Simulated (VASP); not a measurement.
# ZnAu: formation energy of a vacancy on the Au site

Wanted: what a vacancy on the Au site costs in ZnAu and how the lattice relaxes round it. The start is a cell from a database of measured crystal structures.

Main program and level: VASP 6.6.1; SCAN; plane waves and PAW (Au, Zn), in the first sound run; inputs show where later runs differ.

This is a report of a sequence of runs, with most program output left out.

**1. The host crystal**

The structure is cubic, space group Pm-3m (No. 221). Conventional cell: a = 3.147 Å, b = 3.147 Å, c = 3.147 Å, α = 90.00°, β = 90.00°, γ = 90.00°. Nearest to Au lie 8 Zn at 2.73 Å. Nearest to Zn lie 8 Au at 2.73 Å. Farther neighbours are not listed.

Coordinates:

```xyz
2
Lattice="3.1470 0.0000 0.0000 0.0000 3.1470 0.0000 0.0000 0.0000 3.1470" Properties=species:S:1:pos:R:3 pbc="T T T"
Au    0.0000    0.0000    0.0000
Zn    1.5735    1.5735    1.5735
```

**2. The host at zero pressure**

The later steps need the crystal at this functional's own lattice; a raised cutoff keeps the stress reliable while the cell changes.

Input file INCAR:

```
SYSTEM = ZnAu
PREC = Accurate
ENCUT = 360
EDIFF = 1E-06
NELM = 120
ISMEAR = 1
SIGMA = 0.15
LREAL = .FALSE.
ALGO = Normal
METAGGA = SCAN
LASPH = .TRUE.
NBANDS = 17
LORBIT = 11
LWAVE = .FALSE.
LCHARG = .FALSE.
KPAR = 4
IBRION = 2
NSW = 40
ISIF = 3
EDIFFG = -0.02
POTIM = 0.4
```

Input file POSCAR:

```
ZnAu
1.0
    3.1470000000      0.0000000000      0.0000000000
    0.0000000000      3.1470000000      0.0000000000
    0.0000000000      0.0000000000      3.1470000000
Au Zn
1 1
Direct
    0.0000000000      0.0000000000      0.0000000000
    0.5000000000      0.5000000000      0.5000000000
```

Input file KPOINTS:

```
Automatic mesh
0
Gamma
10 10 10
0 0 0
```

Potentials, in the order of the species: Au and Zn (PBE family, release 64).

On the command line:

```
$ mpirun -np 4 vasp_std
```

The job ended after 33 s (4 MPI ranks of AMD EPYC 9R45, shared host; peak memory 0.51 GiB).

This run has no spin polarisation. Its electron count is odd, so without a moment it is a metal by construction. The PAW data sets were made with PBE, which is usual practice but a small mismatch for other functionals. The run keeps the 48 symmetry operations of its start, so it cannot find a distortion of lower symmetry.

Relaxation path:

| step | energy less that of the first step (eV) | largest force (eV/Å) | pressure (GPa) | volume (Å³) |
| --- | --- | --- | --- | --- |
| 1 | 0.0000 | 0.0000 | -3.75 | 31.17 |
| 2 | -0.0067 | 0.0000 | 1.95 | 29.87 |
| 3 | -0.0098 | 0.0000 | 0.22 | 30.34 |
| 4 | -0.0098 | 0.0000 | 0.01 | 30.38 |

| conventional cell, symmetrised | before | after | change |
| --- | --- | --- | --- |
| a (Å) | 3.147 | 3.120 | -0.8 % |
| b (Å) | 3.147 | 3.120 | -0.8 % |
| c (Å) | 3.147 | 3.120 | -0.8 % |
| volume (Å³/atom) | 15.58 | 15.19 | -2.5 % |

The relaxed structure:

```
Au Zn
1.0
     3.12036    0.00000    0.00000
     0.00000    3.12036    0.00000
     0.00000    0.00000    3.12036
Au Zn
1 1
Direct
  0.00000 0.00000 0.00000
  0.50000 0.50000 0.50000
```

Numbers from this step:

```yaml
electronic_cycles: 40
electrons: 23
free_energy_toten: -83.2112 eV
energy_at_zero_smearing: -83.2109 eV
fermi_energy: 7.189 eV
metallic: yes
```

The run ended after 4 ionic steps, 0.010 eV below its first step, once forces and stress met EDIFFG = -0.02.

**3. The perfect supercell**

System of this step: ZnAu. It takes space group Pm-3m (No. 221, cubic). The conventional cell has a = 3.120 Å, b = 3.120 Å, c = 3.120 Å, α = 90.00°, β = 90.00°, γ = 90.00°. Nearest to Au lie 8 Zn at 2.70 Å. Nearest to Zn lie 8 Au at 2.70 Å. Farther neighbours are not listed.

The same cell, mesh and cutoff without the defect give the energy to subtract and, in a gapped host, the band edges to count from, so that most errors cancel.

Input file INCAR:

```
SYSTEM = ZnAu
PREC = Normal
ENCUT = 300
EDIFF = 1E-05
NELM = 120
ISMEAR = 1
SIGMA = 0.2
LREAL = Auto
ALGO = Normal
METAGGA = SCAN
LASPH = .TRUE.
NBANDS = 216
LORBIT = 11
LWAVE = .FALSE.
LCHARG = .FALSE.
KPAR = 4
```

Input file POSCAR:

```
ZnAu
1.0
    0.0000000000      6.2407191408      6.2407191408
    6.2407191408      0.0000000000      6.2407191408
    6.2407191408      6.2407191408      0.0000000000
Au Zn
16 16
Direct
    0.0000000000      0.0000000000      0.0000000000
    0.5000000000      0.0000000000      0.0000000000
    0.0000000000      0.5000000000      0.0000000000
    0.0000000000      0.0000000000      0.5000000000
    0.2500000000      0.2500000000      0.2500000000
    0.5000000000      0.5000000000      0.0000000000
    0.5000000000      0.0000000000      0.5000000000
    0.7500000000      0.2500000000      0.2500000000
    0.0000000000      0.5000000000      0.5000000000
    0.2500000000      0.7500000000      0.2500000000
    0.2500000000      0.2500000000      0.7500000000
    0.5000000000      0.5000000000      0.5000000000
    0.7500000000      0.7500000000      0.2500000000
    0.7500000000      0.2500000000      0.7500000000
    0.2500000000      0.7500000000      0.7500000000
    0.7500000000      0.7500000000      0.7500000000
    0.1250000000      0.1250000000      0.1250000000
    0.6250000000      0.1250000000      0.1250000000
    0.1250000000      0.6250000000      0.1250000000
    0.1250000000      0.1250000000      0.6250000000
    0.3750000000      0.3750000000      0.3750000000
    0.6250000000      0.6250000000      0.1250000000
    0.6250000000      0.1250000000      0.6250000000
    0.8750000000      0.3750000000      0.3750000000
    0.1250000000      0.6250000000      0.6250000000
    0.3750000000      0.8750000000      0.3750000000
    0.3750000000      0.3750000000      0.8750000000
    0.6250000000      0.6250000000      0.6250000000
    0.8750000000      0.8750000000      0.3750000000
    0.8750000000      0.3750000000      0.8750000000
    0.3750000000      0.8750000000      0.8750000000
    0.8750000000      0.8750000000      0.8750000000
```

Input file KPOINTS:

```
Automatic mesh
0
Gamma
3 3 3
0 0 0
```

On the command line:

```
$ mpirun -np 4 vasp_std
```

Run time: 1.7 min. Hardware: 4 MPI ranks; peak memory 1.3 GiB.

The k-mesh is coarse for a metal.

Numbers from this step:

| Property | Result |
| --- | --- |
| electronic cycles | 16 |
| electrons | 368 |
| free energy (TOTEN) | -1331.4911 eV |
| energy at zero smearing | -1331.4862 eV |
| Fermi energy | 7.247 eV |

The host is treated as a metal, as its relaxation found a gap under 0.3 eV or none, and only the neutral defect is run.

**4. Reference Au**

This step: SCAN; plane waves and PAW (Au) (VASP 6.6.1).

System of this step: Au. The structure is cubic, space group Fm-3m (No. 225). Conventional cell: a = 4.080 Å, b = 4.080 Å, c = 4.080 Å, α = 90.00°, β = 90.00°, γ = 90.00°. Nearest to Au lie 12 Au at 2.88 Å.

The reference for Au is its crystal, relaxed at the cutoff of the large cell.

Input file INCAR:

```
SYSTEM = Au
PREC = Normal
ENCUT = 300
EDIFF = 1E-05
NELM = 120
ISMEAR = 1
SIGMA = 0.1
LREAL = Auto
ALGO = Normal
METAGGA = SCAN
LASPH = .TRUE.
NBANDS = 11
LORBIT = 11
LWAVE = .FALSE.
LCHARG = .FALSE.
KPAR = 4
IBRION = 2
NSW = 25
ISIF = 3
EDIFFG = -0.02
POTIM = 0.4
```

Input file POSCAR:

```
Au
1.0
    0.0000000000      2.0400000000      2.0400000000
    2.0400000000      0.0000000000      2.0400000000
    2.0400000000      2.0400000000      0.0000000000
Au
1
Direct
    0.0000000000      0.0000000000      0.0000000000
```

Input file KPOINTS:

```
Automatic mesh
0
Gamma
11 11 11
0 0 0
```

Potentials, in the order of the species: Au (PBE family, release 64).

On the command line:

```
$ mpirun -np 4 vasp_std
```

The job ended after 7.8 s (4 MPI ranks; peak memory 0.31 GiB; 26 s of CPU time).

Little changed from the start: no atom moved by 0.005 Å and no cell edge by 0.1 %.

This step gave:

* electronic cycles: 22
* electrons: 11
* free energy (TOTEN): -69.2212 eV
* energy at zero smearing: -69.2213 eV
* Fermi energy: 9.159 eV

The run ended after 3 ionic steps, 0.000 eV below its first step, once forces and stress met EDIFFG = -0.02.

Energy at zero smearing: -69.22130 eV.

**5. Reference Zn**

This step: SCAN; plane waves and PAW (Zn) (VASP 6.6.1).

System of this step: Zn. The structure is hexagonal, space group P6_3/mmc (No. 194). The conventional cell has a = 2.660 Å, b = 2.660 Å, c = 4.937 Å, α = 90.00°, β = 90.00°, γ = 120.00°. Zn has 12 Zn at 2.66 to 2.91 Å nearest.

Zn is not exchanged here; its energy serves the host's formation enthalpy.

INCAR: that of step 4 with these lines changed.

```diff
@@ -1,2 +1,2 @@
-SYSTEM = Au
+SYSTEM = Zn
 PREC = Normal
@@ -11,3 +11,3 @@
 LASPH = .TRUE.
-NBANDS = 11
+NBANDS = 18
 LORBIT = 11
```

Input file POSCAR:

```
Zn
1.0
    2.6600000000      0.0000000000      0.0000000000
   -1.3300000000      2.3036275741      0.0000000000
    0.0000000000      0.0000000000      4.9369600000
Zn
2
Direct
    0.0000000000      0.0000000000      0.0000000000
    0.3333333333      0.6666666667      0.5000000000
```

Input file KPOINTS:

```
Automatic mesh
0
Gamma
11 11 6
0 0 0
```

Potentials, in the order of the species: Zn (PBE family, release 64).

On the command line:

```
$ mpirun -np 4 vasp_std
```

It took 78 s on 4 MPI ranks; peak memory 0.38 GiB.

The run keeps the 24 symmetry operations of its start, so it cannot find a distortion of lower symmetry.

The steps of the relaxation:

| step | energy less that of the first step (eV) | largest force (eV/Å) | pressure (GPa) | volume (Å³) |
| --- | --- | --- | --- | --- |
| 1 | 0.0000 | 0.0000 | -5.22 | 30.25 |
| 2 | -0.0393 | 0.0000 | -1.08 | 28.56 |
| 3 | -0.0402 | 0.0000 | -0.67 | 28.39 |
| 4 | -0.0418 | 0.0000 | -0.60 | 28.06 |
| 5 | -0.0406 | 0.0000 | 2.34 | 27.41 |
| 6 | -0.0423 | 0.0000 | -0.67 | 27.95 |
| 7 | -0.0426 | 0.0000 | 0.53 | 27.68 |
| 8 | -0.0426 | 0.0000 | -0.25 | 27.83 |
| 9 | -0.0427 | 0.0000 | -0.07 | 27.78 |
| 10 | -0.0436 | 0.0000 | 1.44 | 27.68 |
| 11 | -0.0437 | 0.0000 | 1.08 | 27.70 |
| 12 | -0.0453 | 0.0000 | 1.24 | 27.88 |
| 13 | -0.0527 | 0.0000 | 0.06 | 28.41 |
| 14 | -0.0517 | 0.0000 | -1.38 | 28.63 |
| 15 | -0.0527 | 0.0000 | -0.20 | 28.48 |
| 16 | -0.0527 | 0.0000 | -0.32 | 28.50 |
| 17 | -0.0525 | 0.0000 | -0.43 | 28.50 |
| 18 | -0.0527 | 0.0000 | -0.33 | 28.50 |
| 19 | -0.0527 | 0.0000 | -0.34 | 28.50 |
| 20 | -0.0529 | 0.0000 | 0.55 | 28.38 |
| 21 | -0.0529 | 0.0000 | -0.24 | 28.45 |
| 22 | -0.0529 | 0.0000 | 0.03 | 28.43 |

| conventional cell, symmetrised | before | after | change |
| --- | --- | --- | --- |
| a (Å) | 2.660 | 2.633 | -1.0 % |
| b (Å) | 2.660 | 2.633 | -1.0 % |
| c (Å) | 4.937 | 4.735 | -4.1 % |
| volume (Å³/atom) | 15.13 | 14.22 | -6.0 % |

The relaxed structure:

```cif
data_structure
_symmetry_space_group_name_H-M 'P 1'
_symmetry_Int_Tables_number 1
_cell_length_a 2.6330
_cell_length_b 2.6330
_cell_length_c 4.7354
_cell_angle_alpha 90.000
_cell_angle_beta 90.000
_cell_angle_gamma 120.000
_cell_volume 28.43
loop_
_atom_site_label
_atom_site_type_symbol
_atom_site_fract_x
_atom_site_fract_y
_atom_site_fract_z
_atom_site_occupancy
Zn1 Zn 0.00000 0.00000 0.00000 1
Zn2 Zn 0.33333 0.66667 0.50000 1
```

Numbers from this step:

| Quantity | Value |
| --- | --- |
| electronic cycles | 146 |
| electrons | 24 |
| free energy (TOTEN) | -26.95 eV |
| energy at zero smearing | -26.95 eV |
| Fermi energy | 3.336 eV |

The run ended after 22 ionic steps, 0.053 eV below its first step, once forces and stress met EDIFFG = -0.02.

Energy at zero smearing: -26.94549 eV.

**6. The defect cell**

This step: SCAN; plane waves and PAW (Au, Zn) (VASP 6.6.1).

System of this step: Zn16Au15. The cell holds 31 atoms: 15 Au and 16 Zn. Its edges and angles: a = 8.826 Å, b = 8.826 Å, c = 8.826 Å, α = 60.0°, β = 60.0°, γ = 60.0°. It derives from ZnAu. Nearest the centre at fractional (0.000, 0.000, 0.000): Zn31 at 2.70 Å, Zn16 at 2.70 Å, Zn30 at 2.70 Å, Zn19 at 2.70 Å, Zn18 at 2.70 Å, Zn29 at 2.70 Å, Zn17 at 2.70 Å, Zn28 at 2.70 Å.

The host is treated as a metal, since its gap is under 0.3 eV or closed. The run keeps 48 symmetry operations, which cuts the number of k-points but bars distortions that break them. The atoms relax at the host's fixed cell.

Input file INCAR:

```
SYSTEM = Zn16Au15
PREC = Normal
ENCUT = 300
EDIFF = 1E-05
NELM = 120
ISMEAR = 1
SIGMA = 0.2
LREAL = Auto
ALGO = Normal
METAGGA = SCAN
LASPH = .TRUE.
NBANDS = 208
LORBIT = 11
LWAVE = .FALSE.
LCHARG = .TRUE.
KPAR = 4
IBRION = 2
NSW = 50
ISIF = 2
EDIFFG = -0.03
POTIM = 0.4
MAXMIX = 40
ISYM = 2
```

Input file POSCAR:

```
Zn16Au15
1.0
    0.0000000000      6.2407191408      6.2407191408
    6.2407191408      0.0000000000      6.2407191408
    6.2407191408      6.2407191408      0.0000000000
Au Zn
15 16
Direct
    0.5000000000      0.0000000000      0.0000000000
    0.0000000000      0.5000000000      0.0000000000
    0.0000000000      0.0000000000      0.5000000000
    0.2500000000      0.2500000000      0.2500000000
    0.5000000000      0.5000000000      0.0000000000
    0.5000000000      0.0000000000      0.5000000000
    0.7500000000      0.2500000000      0.2500000000
    0.0000000000      0.5000000000      0.5000000000
    0.2500000000      0.7500000000      0.2500000000
    0.2500000000      0.2500000000      0.7500000000
    0.5000000000      0.5000000000      0.5000000000
    0.7500000000      0.7500000000      0.2500000000
    0.7500000000      0.2500000000      0.7500000000
    0.2500000000      0.7500000000      0.7500000000
    0.7500000000      0.7500000000      0.7500000000
    0.1250000000      0.1250000000      0.1250000000
    0.6250000000      0.1250000000      0.1250000000
    0.1250000000      0.6250000000      0.1250000000
    0.1250000000      0.1250000000      0.6250000000
    0.3750000000      0.3750000000      0.3750000000
    0.6250000000      0.6250000000      0.1250000000
    0.6250000000      0.1250000000      0.6250000000
    0.8750000000      0.3750000000      0.3750000000
    0.1250000000      0.6250000000      0.6250000000
    0.3750000000      0.8750000000      0.3750000000
    0.3750000000      0.3750000000      0.8750000000
    0.6250000000      0.6250000000      0.6250000000
    0.8750000000      0.8750000000      0.3750000000
    0.8750000000      0.3750000000      0.8750000000
    0.3750000000      0.8750000000      0.8750000000
    0.8750000000      0.8750000000      0.8750000000
```

Input file KPOINTS:

```
Automatic mesh
0
Gamma
3 3 3
0 0 0
```

The projector-augmented-wave data sets are Au and Zn (PBE family, release 64).

On the command line:

```
$ mpirun -np 4 vasp_std
```

The job ended after 16 min (4 MPI ranks; peak memory 1.4 GiB).

Step by step:

| step | energy less that of the first step (eV) | largest force (eV/Å) |
| --- | --- | --- |
| 1 | 0.0000 | 0.4346 |
| 2 | -0.0827 | 0.3356 |
| 3 | -0.2127 | 0.1653 |
| 4 | -0.2204 | 0.1155 |
| 5 | -0.2217 | 0.0685 |
| 6 | -0.2220 | 0.0783 |
| 7 | -0.2197 | 0.1482 |
| 8 | -0.2220 | 0.0832 |
| 9 | -0.2305 | 0.1293 |
| 10 | -0.2525 | 0.1943 |
| 11 | -0.2128 | 0.2279 |
| 12 | -0.2548 | 0.1879 |
| 13 | -0.2621 | 0.0547 |
| 14 | -0.2624 | 0.0651 |
| 15 | -0.2625 | 0.0443 |
| 16 | -0.2532 | 0.2117 |
| 17 | -0.2627 | 0.0378 |
| 18 | -0.2628 | 0.0336 |
| 19 | -0.2628 | 0.0376 |
| 20 | -0.2630 | 0.0572 |
| 21 | -0.2633 | 0.0207 |

The atoms that moved most (Å):

| atom | dx | dy | dz | length |
| --- | --- | --- | --- | --- |
| Zn16 | -0.052 | -0.052 | -0.052 | 0.091 |
| Zn31 | 0.052 | 0.052 | 0.052 | 0.091 |
| Zn30 | 0.052 | -0.052 | -0.052 | 0.091 |
| Zn28 | -0.052 | -0.052 | 0.052 | 0.091 |
| Zn29 | -0.052 | 0.052 | -0.052 | 0.091 |
| Zn19 | 0.052 | 0.052 | -0.052 | 0.091 |
| Zn18 | 0.052 | -0.052 | 0.052 | 0.091 |
| Zn17 | -0.052 | 0.052 | 0.052 | 0.091 |

The relaxed structure:

```
Au Zn
1.0
     0.00000    6.24072    6.24072
     6.24072    0.00000    6.24072
     6.24072    6.24072    0.00000
Au Zn
15 16
Cartesian
  0.0000 3.1204 3.1204
  3.1204 0.0000 3.1204
  3.1204 3.1204 0.0000
  3.1204 3.1204 3.1204
  3.1204 3.1204 6.2407
  3.1204 6.2407 3.1204
  3.0501 6.2407 6.2407
  6.2407 3.1204 3.1204
  6.2407 3.0501 6.2407
  6.2407 6.2407 3.0501
  6.2407 6.2407 6.2407
  6.2407 6.2407 9.4313
  6.2407 9.4313 6.2407
  9.4313 6.2407 6.2407
  9.3611 9.3611 9.3611
  1.5077 1.5077 1.5077
  1.5077 4.7330 4.7330
  4.7330 1.5077 4.7330
  4.7330 4.7330 1.5077
  4.6923 4.6923 4.6923
  4.6923 4.6923 7.7891
  4.6923 7.7891 4.6923
  4.6923 7.7891 7.7891
  7.7891 4.6923 4.6923
  7.7891 4.6923 7.7891
  7.7891 7.7891 4.6923
  7.7891 7.7891 7.7891
  7.7484 7.7484 10.9737
  7.7484 10.9737 7.7484
  10.9737 7.7484 7.7484
  10.9737 10.9737 10.9737
```

Numbers from this step:

```yaml
electronic_cycles: 152
electrons: 357
free_energy_toten: -1261.9070 eV
energy_at_zero_smearing: -1261.9160 eV
fermi_energy: 6.629 eV
```

Valence density in the ac plane at fractional y = 0.000, through the centre, with atoms of Au within 0.45 Å of it. It is the smooth field of the valence electrons, not physical close to the nuclei.

Ten even steps from '_' (0.0 e/Å³) to '@' (4.4 e/Å³), each cell a mean:
```
____________________..==%%%%**::__________________
______________________::==++==::..________________
________________________..::::..__________________
__________________________________________________
__________________________________________________
__________________________________________________
__________________________________________________
________..________________________________________
____________________......__________________......
::..______________..--==--..________________::--==
**--..____________..==**##++::______________::++##
@@**--____________..--##@@%%==..____________::++%%
%%##==..____________..==%%%%**::____________..--**
++++--..______________::==++==::..____________..--
..::::..________________..::::..__________________
__________________________________________________
__________________________________________________
__________________________________________________
__________________________________________________
__________________________________________________
____________________......________________________
__________________..--==--..______________________
__________________..==**##++::____________________
__________________..--##@@%%==..__________________
```
Columns run along a (8.8 Å), rows up along c (8.8 Å). Atoms in or near the plane, at fractional coordinates: Au at (0.50, 0.00), Au at (0.00, 0.50), Au at (0.50, 0.50).

The run ended after 21 ionic steps, 0.263 eV below its first step, once the forces on the free atoms met EDIFFG = -0.03.

The 8 first neighbours (Zn) lie 2.70 Å from the site in the perfect crystal and 2.61 Å on average after the relaxation (-3.4 %).

**7. Formation energies**

This step: point defect, SCAN; plane waves and PAW (VASP 6.6.1).

This step runs nothing: it gathers the runs above.

This step gave:

| Item | Value |
| --- | --- |
| formation energy of the neutral defect | 0.3489 eV |
| host formation enthalpy | -0.2619 eV/atom |

Formation energy:

| formation energy (eV) | largest move (Å) |
| --- | --- |
| 0.3489 | 0.09086 |

The formation energy is the energy of the relaxed defect cell less that of the perfect cell, with each removed atom booked to its reference and each added atom taken from it.

References, in eV an atom: Au -69.221 (crystal Fm-3m) and Zn -13.473 (crystal P6_3/mmc). They were run at the supercell's cutoff and functional, without U, and count both elements from their own phases.

**8. Results**

```
formation energy at charge 0 : 0.349 eV
host formation enthalpy      : -0.262 eV/atom
```

In words: A vacancy on the Au site costs 0.35 eV, with every exchanged atom at the energy of its element. The 8 first neighbours (Zn) lie 2.70 Å from the site in the perfect crystal and 2.61 Å on average after the relaxation (-3.4 %). With metallic smearing the value can move by tenths of an eV with the k mesh. The supercell of 32 atoms is small, so interactions between images remain.

[Lines on the potential files, build, host, timing and source positions are cut from VASP's logs without a mark.]

[Logs are printed without paths, hosts, clocks, repeated set-up lines and the standing remarks that a program may print on its own settings, such as how far it seeks lower states.]

[Hosts, paths, dates, database ids (printed as entryN), source tags and the programs' standing remarks are cut or masked in the printed files.]

[Runs that stopped without an error message from VASP are left out.]

[In band tables of VASP the shares of atoms and orbitals are scaled to a sum of 1 inside the atoms' spheres.]
